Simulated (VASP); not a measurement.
Input of a VASP 6.6.1 run:

The input INCAR:

```
SYSTEM = HgPd
ALGO = Normal
EDIFF = 1E-7
ENCUT = 520
GGA = PS
ISIF = 2
ISMEAR = -1
LASPH = .True.
LCHARG = .True.
LELF = .True.
LREAL = .False.
LVHAR = .True.
LWAVE = .False.
NBANDS = 18
NELM = 100
PREC = Accurate
SIGMA = 0.05
```

Contents of KPOINTS:

```
k-points
0
Gamma
  12 12 10
  0 0 0
```

The input POSCAR:

```
HgPd
1.0
    3.0260000000      0.0000000000      0.0000000000
    0.0000000000      3.0260000000      0.0000000000
    0.0000000000      0.0000000000      3.7020000000
Hg Pd
1 1
Direct
    0.0000000000      0.0000000000      0.0000000000
    0.5000000000      0.5000000000      0.5000000000
```

Potentials or basis: VASP PAW PBE potentials, release 64 (Hg, Pd).

Run with:

```bash
$ cat potpaw_PBE.64/Hg/POTCAR potpaw_PBE.64/Pd/POTCAR > POTCAR
$ mpirun -np 1 vasp_std > vasp.out
```

**Question.** Predict the band gap on the k mesh.

**Answer.** Zero (band 11 reaches 8.95 eV, above the bottom of band 12 at 5.20 eV).

**Question.** Predict the pressure.

**Answer.** 1.0 GPa.

Stress tensor (GPa, compression positive):
```
0.86 0.00 0.00
0.00 0.86 0.00
0.00 0.00 1.26
```

Caveat: the PAW data sets were made with another functional, which shifts forces and pressure a little; spin-orbit coupling is left out, which moves the levels of the heavy elements.

Run time: the PBEsol single point behind this (2 atoms in its input) took 3.2 min of wall time on one MPI rank of AMD EPYC 7R13. The host was shared with other jobs, which can slow a run.
